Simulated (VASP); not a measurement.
Here is a VASP 6.6.1 calculation.

Contents of INCAR:

```
PREC = Accurate
ENCUT = 600
EDIFF = 1E-6
ISMEAR = 1
SIGMA = 0.1
LREAL = F
LASPH = T
NELM = 100
ALGO = Normal
ISIF = 3
LWAVE = F
LCHARG = F
METAGGA = TPSS
LMIXTAU = T
IBRION = 2
NSW = 40
EDIFFG = -0.005
```

File KPOINTS:

```
regular mesh
0
Gamma
  9 9 8
```

File POSCAR:

```
ZnPt
1.0
    2.8640000000      0.0000000000      0.0000000000
    0.0000000000      2.8640000000      0.0000000000
    0.0000000000      0.0000000000      3.5100000000
Pt Zn
1 1
Direct
    0.0000000000      0.0000000000      0.0000000000
    0.5000000000      0.5000000000      0.5000000000
```

Potentials or basis: VASP PAW PBE potentials, release 64 (Pt, Zn).

Launch:

```bash
$ cat potpaw_PBE.64/Pt/POTCAR potpaw_PBE.64/Zn/POTCAR > POTCAR
$ mpirun -np 1 vasp_std > vasp.out
```

(1) What does it give for the relaxed cell?

(2) Estimate the space group after relaxing (to 0.05 Å).

Answers

(1) a = 2.867 Å, b = 2.867 Å, c = 3.466 Å, α = 90.00°, β = 90.00°, γ = 90.00°.

(2) P4/mmm (No. 123).

Run time: the TPSS cell relaxation behind this (2 atoms in its input) took 8.4 min of wall time on one MPI rank of AMD EPYC 7R13 (Zen 3). The host was shared, so the time is rough.
